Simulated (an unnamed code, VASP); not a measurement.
# Cross-check of CePd3 between VASP and the unnamed code, part 2 of 2

One calculation is typed for both programs; each brings its own data sets and cutoff. How far apart do they land?  The cell comes out of the VASP series on this material, whose earlier steps may have relaxed, scaled or displaced it; both programs get it as it stands.

VASP 6.6.1 and the unnamed code.

So far: The structure; VASP: relaxation of cell and atoms, PBEsol, DFT+U.

In doubt: a part-filled 4f shell, where there is one, can sit in one of many states, so energies may not be the lowest and differences between runs may mislead; derivatives with an open 4f shell can jump between states, which bears on forces and vibrations.

## (3) the unnamed code: relaxation of cell and atoms, PBEsol, DFT+U

Level of this step: the unnamed code beside VASP: Kohn-Sham DFT, plane waves, PBEsol, DFT+U (unnamed code).

The unnamed code runs on its default PAW (the set named soft_2) files.

The same cell, functional, mesh and smearing now go to the unnamed code, which takes its cutoff from its data sets.

Contents of input.yaml:

```yaml
crystal:
  lattice:
    - [4.106491999, 0.0, 0.0]
    - [0.0, 4.106491999, 0.0]
    - [0.0, 0.0, 4.106491999]
  atoms:
    - { symbol: Ce, position: [0.0, 0.0, 0.0], spin: 1.0 }
    - { symbol: Pd, position: [0.5, 0.5, 0.0] }
    - { symbol: Pd, position: [0.0, 0.5, 0.5] }
    - { symbol: Pd, position: [0.5, 0.0, 0.5] }
hamiltonian:
  xc: pbesol
  pseudopotentials: { kind: paw }
  hubbard: { sites: [{ species: Ce, l: f, u_eff: 6.0 }] }
magnetization:
  spin_polarized: true
kpoints:
  mp_grid: { grid: [8, 8, 8] }
scf:
  occupations: { method: methfessel_paxton, width: 0.15 }
relax:
  f_tol: 0.01
  max_steps: 60
  cell: { stress_tol: 0.05 }
output:
  forces: true
  stress: true
```

On the command line:

```
$ dft run input.yaml --threads 4 --pin off --max-ram 9216MiB --backend cpu --events-out ev --progress --plain --runs-dir out
```

Numbers of over 12 decimals in the logs are rounded to 6 here.

The program printed:

```text
Ce: projections on atomic orbitals take those of the free atom [Kr 4d10] 4f1 5s2 5p6 5d1 6s2, of charge +0.00 (hamiltonian.pseudopotentials.projection_atoms); the dataset's partial waves leave at most 1.4e-5 of an orbital's norm unspanned inside its sphere
Pd: projections on atomic orbitals take those of the free atom [Ar 3d10] 4s2 4p6 4d10, of charge +0.00 (hamiltonian.pseudopotentials.projection_atoms); the dataset's partial waves leave at most 1.0e-5 of an orbital's norm unspanned inside its sphere
band count auto-derived: 43, from the close of a first SCF at 41 (N_el = 66.0; filled up to band 33; 41 by the electrons, moments and atoms)
Engine: dft, aarch64-unknown-linux-gnu
Pseudopotentials: kind: paw
Pseudopotential: Ce, paw, valence charge 12, recommended cutoff 420 eV (normal), Ce.paw
Pseudopotential: Pd, paw, valence charge 18, recommended cutoff 420 eV (normal), Pd.paw
Functional definition: PBEsol
  exchange = pbesol_x
  correlation = pbesol_c
Crystal: 4 atoms, lattice volume = 69.249 Å³
Basis set: ecut = 420 eV, 1357 PW (Γ), exchange–correlation on 60×60×60 points (8 copies of the dense FFT grid, shifted against one another)
Bands: 41, of which v1, the nominal top of the filled ones, is band 33 counted from 1 (32 counted from 0)
Symmetry: 48 space group operations
Space group: Pm-3m (ITA 221), of the structure as read, at distance tolerance 4.1e-5 Å
Magnetic group: BNS 221.92 (UNI 1594), of the structure as read, at distance tolerance 4.1e-5 Å
k-points: 35 of 512
Non-local potential: Ce, projectors of the file, l = 0: 3, l = 1: 2, l = 2: 2, l = 3: 3
Non-local potential: Pd, projectors of the file, l = 0: 2, l = 1: 2, l = 2: 2, l = 3: 1
PAW form: soft (Blöchl's): semilocal exchange-correlation on the pseudo side does not see the compensation charge
PAW frozen core: Ce, regenerated for the run's functional, and the local potential with it (the file was generated under x = pbe(κ = 0.804, μ = 0.219515), c = pbe(β = 0.066725))
PAW frozen core: Pd, regenerated for the run's functional, and the local potential with it (the file was generated under x = pbe(κ = 0.804, μ = 0.219515), c = pbe(β = 0.066725))
PAW one-centre angular grid: Ce, 590 points (default); XC on 64 Gauss nodes
PAW one-centre angular grid: Pd, 590 points (default); XC on 64 Gauss nodes
Initial density: superposition of atomic densities (chi_scale 0.1, normalization cell, long waves kept (reshape's long-wave potential 0.00 eV rms))
Starting moments: Σ|m| = 1 μB on 1 of 4 sites
Initial wavefunctions: pseudopotential atomic-orbital guess
Functional: x = pbesol(κ = 0.804, μ = 0.123457), c = pbesol(β = 0.046)
SCF iter   1: F=—  HF=-27219.314898 eV  |F-HF|=—  |Δ(HF+E_count)|=         —  Δρ=1.49e-1 (↑1.49e-1 ↓1.48e-1)  dr2=6.62e1  dr2_m=1.50e-1  M=0.136 μB ∫|m|=0.490 μB  β_m=0.30  ethr=3.10e-3  ⟨swp⟩=5.0  Hψ=9711  notcnv=0
preconditioner: auto → Kerker (q_TF=auto, 2.707 Å⁻¹)  [metal: Δε(μ)=0.037 eV  Ē_g=7.702 eV  σ=0.150 eV  W_gap=0.21  n_scr=26 (ndim 8)  ℏωp=28.2 eV  f_vac=0.001  D(μ)=1.55/eV (n_scr^D=6)]
spin=Collinear: Kerker preconditioning applied to the charge; magnetization (m = ρ↑ − ρ↓) channel mixes plain (no charge-response kernel on spin).
SCF iter   2: F=—  HF=-27208.758625 eV  |F-HF|=—  |Δ(HF+E_count)|=    1.06e1  S|Δr|=    0.00e0  Δρ=7.40e-2 (↑7.40e-2 ↓7.20e-2)  dr2=1.10e1  dr2_m=9.56e-2  M=0.073 μB ∫|m|=0.270 μB  β_m=0.30  ethr=3.10e-3  ⟨swp⟩=3.7  Hψ=6787  notcnv=0  defer=114
SCF iter   3: F=—  HF=-27205.730458 eV  |F-HF|=—  |Δ(HF+E_count)|=    3.03e0  S|Δr|=    0.00e0  Δρ=3.59e-2 (↑3.59e-2 ↓3.52e-2)  dr2=1.82e0  dr2_m=4.53e-2  M=0.105 μB ∫|m|=0.251 μB  β_m=0.30  ethr=3.10e-3  ⟨swp⟩=5.2  Hψ=7002  notcnv=0  defer=64
SCF iter   4: F=—  HF=-27205.961300 eV  |F-HF|=—  |Δ(HF+E_count)|=   2.31e-1  S|Δr|=    0.00e0  Δρ=9.90e-2 (↑9.90e-2 ↓1.49e-2)  dr2=9.95e0  dr2_m=1.24e0  M=0.911 μB ∫|m|=1.256 μB  β_m=1.00  ethr=2.75e-3  ⟨swp⟩=4.4  Hψ=7658  notcnv=2  defer=18
SCF iter   5: F=—  HF=-27205.203065 eV  |F-HF|=—  |Δ(HF+E_count)|=   7.58e-1  S|Δr|=    0.00e0  Δρ=2.45e-2 (↑2.22e-2 ↓2.45e-2)  dr2=4.69e-1  dr2_m=2.22e-1  M=0.397 μB ∫|m|=0.658 μB  β_m=0.30  ethr=2.75e-3  ⟨swp⟩=3.1  Hψ=4699  notcnv=0  defer=18
SCF iter   6: F=—  HF=-27205.422172 eV  |F-HF|=—  |Δ(HF+E_count)|=   2.19e-1  S|Δr|=    0.00e0  Δρ=1.92e-2 (↑1.92e-2 ↓1.42e-2)  dr2=6.94e-1  dr2_m=3.03e-2  M=0.488 μB ∫|m|=0.748 μB  β_m=1.00  ethr=7.11e-4  ⟨swp⟩=2.8  Hψ=5578  notcnv=0  defer=29
SCF iter   7: F=—  HF=-27205.430823 eV  |F-HF|=—  |Δ(HF+E_count)|=   8.65e-3  S|Δr|=    0.00e0  Δρ=1.07e-2 (↑1.07e-2 ↓7.69e-3)  dr2=1.37e-2  dr2_m=5.26e-2  M=0.249 μB ∫|m|=0.481 μB  β_m=0.30  ethr=7.11e-4  ⟨swp⟩=3.2  Hψ=4899  notcnv=0  defer=30
SCF iter   8: F=—  HF=-27205.457415 eV  |F-HF|=—  |Δ(HF+E_count)|=   2.66e-2  S|Δr|=    0.00e0  Δρ=1.01e-2 (↑1.01e-2 ↓3.14e-3)  dr2=7.81e-2  dr2_m=2.09e-2  M=0.205 μB ∫|m|=0.422 μB  β_m=0.30  ethr=2.08e-5  ⟨swp⟩=2.3  Hψ=4954  notcnv=0  defer=26
Mixer restart at iter 8: flushing history
spin-set hold released at iteration 8 (site moments contracting): the magnetisation degrees of freedom join the quasi-Newton model from the next iteration; the mixer history was flushed
[...]
Occupation matrices written to <dir>
--- The result so far, ahead of a search for a lower minimum behind the relaxation; the run's own can be another ---
--- Relaxed structure (10 steps of the walk, 7 accepted, 3 SCFs on fresh bases) ---
  F+E_penalty+E_count = -27206.62183495 eV   max|allowed force component| = 2.419e-29 eV/Å   (the final SCF, on the basis selected at the relaxed cell)
  cell:  # Å, volume = 71.5913 Å³
    - [4.152281, -0.000612644, 0.000612644]
    - [-0.000612644, 4.152281, 0.000612644]
    - [0.000612644, 0.000612644, 4.152281]
  atoms:
    - { symbol: Ce, position: [0, 0, 0] }
    - { symbol: Pd, position: [0.500000, 0.500000, 0.0] }
    - { symbol: Pd, position: [0.0, 0.5, 0.5] }
    - { symbol: Pd, position: [0.5, 0, 0.5] }
--- Search for a lower minimum behind the relaxation: the rows below count on from the relaxation's ---
Stability of the state it starts from, as read at its close in the collinear treatment: not read, because cold or Methfessel-Paxton smearing, or corrected tetrahedra, fill the levels in a way that the test cannot read (fill_not_monotonic); its run was given moments
iter 1 solved again at ethr=8.98e-9 eV; its pass at ethr=3.10e-3 eV (dr2=5.93e-6 eV) is discarded
SCF iter   1: F=—  HF=-27206.621836 eV  |F-HF|=—  |Δ(HF+E_count)|=         —  Δρ=2.16e-7 (↑2.12e-7 ↓2.16e-7)  dr2=2.92e-11  dr2_m=6.85e-13  M=1.007 μB ∫|m|=1.080 μB  β_m=0.30  ethr=8.98e-9  ⟨swp⟩=5.2  Hψ=53601  notcnv=0
eigensolver tolerance schedule: the retry pair's looser diagonalisation over-reported the residual by 203266.15 of it (diagonalisation noise at 1.43 of the residual, at the tolerance the schedule requests for it); recorded, not acted on — ethr = c·dr2/N_el stays at c = 1.0e-1
spin=Collinear: Kerker preconditioning applied to the charge; magnetization (m = ρ↑ − ρ↓) channel mixes plain (no charge-response kernel on spin).
SCF iter   2: F=-27206.621835 eV  HF=-27206.621835 eV  |F-HF|=0.00e0  |Δ(HF+E_count)|=   8.46e-7  S|Δr|=    0.00e0  Δρ=1.09e-7 (↑1.09e-7 ↓1.09e-7)  dr2=1.15e-11  dr2_m=4.78e-13  M=1.007 μB ∫|m|=1.080 μB  ethr=1.00e-12  ⟨swp⟩=5.2  Hψ=26143  notcnv=0
SCF 1 converged in 2 iterations: F = -27206.621835 eV  dr2 = 1.15e-11
WARN: a single-point calculation of the run's input, under the relaxation's own `scf.mixing.negative_modes` where the relaxation goes by `scf.lower_state_search: light` itself or types `scf.max_iter`, was made at the relaxed geometry, from the density of the relaxation's final state, in 2 SCF iterations in all. It converged -0.0 meV from the relaxation's final energy, with moments (0.97, -0.01, -0.01, -0.01 Bohr magnetons, atom by atom), which does not count as lower, and the relaxation's result stands. No further magnetic order was relaxed to its end, and one can end lower (see `relax.adjacent_minimum`). [rest of the remark cut]
SCF converged after 2 iterations
Stability not checked: this state was not tested for a lower state beside it, because cold or Methfessel-Paxton smearing, or corrected tetrahedra, fill the levels in a way that the test cannot read (fill_not_monotonic; see scf.lower_state_search)
Magnetization: 1.0068 μB (33.5034 up, 32.4966 down)
Absolute magnetization: 1.0628 μB (∫|ρ↑−ρ↓|, with the PAW one-centre terms)
Spin contamination: 0.0288 ħ² per cell (⟨S²⟩ above its minimum at these occupations)
Per-site moments (μB) at R_I (Å): [(0.974218, 1.210965), (-0.00536448, 1.210965), (-0.00536448, 1.210965), (-0.00536448, 1.210965)]
Free energy (F): -27206.621835 eV
Harris-Foulkes:  -27206.621835 eV  (|F-HF|=1.46e-11)
Internal energy: -27206.623973 eV  (E = F + TS)
E sigma→0 (E₀):  -27206.622369 eV
Entropy (-TS):   0.002138 eV (0.534 meV/atom)
Fermi energy:    17.779570 eV
--- Per-component energies (eV) ---
  E_band       = -462.093091
  E_kinetic    = 1917.474774
  E_local      = -6467.958488  (includes V_loc(G=0)·N_el)
  E_nonlocal   = 624.285931
  E_hartree    = 2654.931040
  E_xc         = -725.456103
  E_vxc        = -881.611085  (∫ρ·V_xc dr)
  E_hubbard    = 0.420284  (on-site DFT+U / exact-exchange correction)
  E_vhub       = -2.534726  (the Hubbard potential's part of the band-sum identity)
  E_paw        = -16448.461384  (= ΣΔE_a)
  E_vpaw       = -961.612168  (= ΣTr[D̂ρ^β])
  E_aug_tail   = 0.000666  (compensation charges beyond the density's cutoff)
  E_ewald      = -8762.994562
  E_core_change = 1.133868  (= ΣΔE_core)
  E_smearing   = 0.002138  (= −TS)
  E_closure    = -0.000000  (closes the sum)
  Σ components = -27206.621835   (vs F -27206.621835, Δ=0.00e0)
--- Forces (eV/Å), atoms counted from 1 ---
  atom   1  Ce     0.00000000     0.00000000     0.00000000
  atom   2  Pd     0.00000000     0.00000000     0.00000000
  atom   3  Pd     0.00000000     0.00000000     0.00000000
  atom   4  Pd     0.00000000     0.00000000     0.00000000
  max |Σ_I F_I| component: 3.79e-29 eV/Å
--- Stress (GPa, compression-positive) ---
       -0.001162      -0.001578       0.001576
       -0.001576      -0.001162       0.001578
        0.001578       0.001576      -0.001162
  P = ⅓ Tr σ = -0.0012 GPa (-0.012 kbar)
--- Band table (eV; the first three rows and the last of 180) ---
  k-point 0 ↑: bands = [... 29 lower, 17.2647, 17.7247, 17.7247, 17.7261, 21.3489, 21.3489, 21.4893, 21.4893, ... 6 higher]
  k-point 1 ↑: bands = [... 29 lower, 17.1714, 17.4594, 17.4827, 17.7254, 20.3019, 21.2284, 21.3770, 21.5566, ... 6 higher]
  k-point 2 ↑: bands = [... 29 lower, 16.8312, 16.9550, 16.9574, 17.7261, 18.8885, 20.8389, 20.9014, 20.9509, ... 6 higher]
  k-point 89 ↓: bands = [... 29 lower, 17.4059, 17.4059, 18.5292, 20.3413, 20.3413, 20.3774, 21.0317, 21.0317, ... 6 higher]
--- Relaxed structure (10 steps of the walk, 7 accepted, 3 SCFs on fresh bases) ---
  F+E_penalty+E_count = -27206.62183495 eV   max|allowed force component| = 2.419e-29 eV/Å   (the final SCF, on the basis selected at the relaxed cell)
  cell:  # Å, volume = 71.5913 Å³
    - [4.152281, -0.000612644, 0.000612644]
    - [-0.000612644, 4.152281, 0.000612644]
    - [0.000612644, 0.000612644, 4.152281]
  atoms:
    - { symbol: Ce, position: [0, 0, 0] }
    - { symbol: Pd, position: [0.500000, 0.500000, 0.0] }
    - { symbol: Pd, position: [0.0, 0.5, 0.5] }
    - { symbol: Pd, position: [0.5, 0, 0.5] }
```

Elapsed: 9.2 min, on 4 threads of Arm Neoverse V1, shared host; peak memory 1.8 GiB; 36 min of CPU time.

## (4) Side by side

Known differences besides the PAW data sets themselves: U acts on the PAW sphere in VASP and on atomic orbitals in the unnamed code, so only states and trends compare; both relaxations stop at a tolerance, which leaves soft axes loose, and VASP keeps its plane-wave basis; the data sets hold 66 valence electrons in the unnamed code (default PAW (the set named soft_2) files) and 42 in VASP; the cutoff is 420 eV in the unnamed code and 450 eV in VASP; the unnamed code makes its cores anew for this functional, VASP keeps those of its PBE data sets; the unnamed code adds a Pulay correction to the stress that steers its cell, VASP none; site moments are counted in spheres of each program's own size. Total energies have different zeros and are not compared.

The two programs side by side:

| quantity | unnamed code | VASP | difference |
| --- | --- | --- | --- |
| volume (Å³) | 71.59 | 69.25 | +3.38 % |
| edge a after relaxation, in the typed setting (Å) | 4.152 | 4.106 | +1.12 % |
| total moment (μB) | 1.01 | -0.21 | +1.22 |
| moment on Ce1 (μB) | 0.97 | -0.25 | +1.23 |

By their total or site moments the two runs ended in different magnetic states; the other differences may follow from that, so they don't measure the programs' precision. The walks stopped with 0.00 GPa left in the unnamed code and 0.00 GPa in VASP; each walk ends within a tolerance, so the volume difference is uncertain by about these residues over the bulk modulus, most in soft cells.

A further unnamed-code single point at VASP's end cell gives 4.72 GPa where VASP has 0.00 GPa.

## (5) Further runs

The difference is large enough to ask for its cause, so further runs change the set-up of one program at a time, as the table lists.

| run | difference in moment on Ce1 (μB) |
| --- | --- |
| as above | 1.2 |
| a start from the moments at which VASP ended, with the unnamed code's search for lower states switched off | -0.12 |

The further unnamed-code run took 24 s on 4 threads of Arm Neoverse V1, shared host.

## (6) Results

| Quantity | Value |
| --- | --- |
| difference in moment on Ce1 (relaxation of cell and atoms, PBEsol, DFT+U) | 1.2 μB |

The difference in moment on Ce1 is 1.2 μB (relaxation of cell and atoms, PBEsol, DFT+U). The runs ended with unlike moments, so this pair says little about numerical agreement. A pressure difference of 4.72 GPa at VASP's end cell goes with 3.4 % of volume. For relaxation of cell and atoms, PBEsol, DFT+U: with a start from the moments at which VASP ended, with the unnamed code's search for lower states switched off the difference in moment on Ce1 shrinks in size, from 1.2 to -0.12 μB. In the unnamed code the state reached from VASP's moments (total -0.33 μB) lies 290 meV/atom above the first one. How closely two codes agree says nothing of how well the functional describes the real material.

[Lines on the potential files, build, host, timing and source positions are cut from VASP's logs without a mark.]

[Logs are printed without paths, hosts, clocks, repeated set-up lines and the standing remarks that a program may print on its own settings, such as how far it seeks lower states.]

[Hosts, paths, dates, database ids (printed as entryN), source tags and the programs' standing remarks are cut or masked in the printed files.]
